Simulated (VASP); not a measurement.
The system is MoH2Cl2O3.

```xyz
16
Lattice="9.2640 0.0000 0.0000 0.0000 3.9299 0.0000 0.0000 0.0000 7.8900" Properties=species:S:1:pos:R:3 pbc="T T T"
H     5.4184    3.3122    3.5713
H     3.8456    3.3122    3.5713
H     8.4776    0.6177    7.5163
H     0.7864    0.6177    7.5163
Mo    4.6320    2.6008    6.2720
Mo    0.0000    1.3291    2.3270
Cl    6.9148    2.9470    5.8084
Cl    2.3491    2.9470    5.8084
Cl    6.9811    0.9829    1.8634
Cl    2.2829    0.9829    1.8634
O     4.6320    2.8465    3.9104
O     0.0000    1.0834    7.8553
O     4.6320    2.7492    0.0773
O     0.0000    1.1807    4.0223
O     4.6320    0.8443    6.0346
O     0.0000    3.0855    2.0896
```

The cell comes from a database or a generator and needn't be the stable form of this composition.

Base run:

```yaml
Program: VASP 6.6.1
Functional: LDA
Potentials_or_basis: VASP PAW LDA potentials, release 64 (H, Mo_sv, Cl, O)
Cutoff: 520 eV
k_mesh: 3 × 6 × 3
Occupations: fermi-dirac, width 0.02 eV
Spin: no spin polarisation
```

Its results: band gap on the k mesh 2.37 eV, direct; pressure -5.1 GPa; largest force 1.412 eV/Å.

Q: The run is repeated on the same cell with these changes: functional from LDA to PBE; potentials or basis from VASP PAW LDA potentials, release 64 (H, Mo_sv, Cl, O) to VASP PAW PBE potentials, release 64 (H, Mo_sv, Cl, O). What comes out?

A: Band gap on the k mesh 2.43 eV, direct; pressure -1.4 GPa; largest force 0.899 eV/Å.

Caveats: an odd mesh through Γ misses points on the zone boundary, where band edges often lie; forces of over 1 eV/Å show positions far from the minimum, so gaps and moduli don't describe the material at rest (some runs).

Cost: of two timed runs behind this (inputs of 16 atoms), the shorter needed 7.9 min of wall time and the longer 8.2 min, on one MPI rank of Intel Xeon Platinum 8375C (Ice Lake). Launch command: `mpirun -np 1 vasp_std > vasp.out`. The hosts were shared with other jobs.
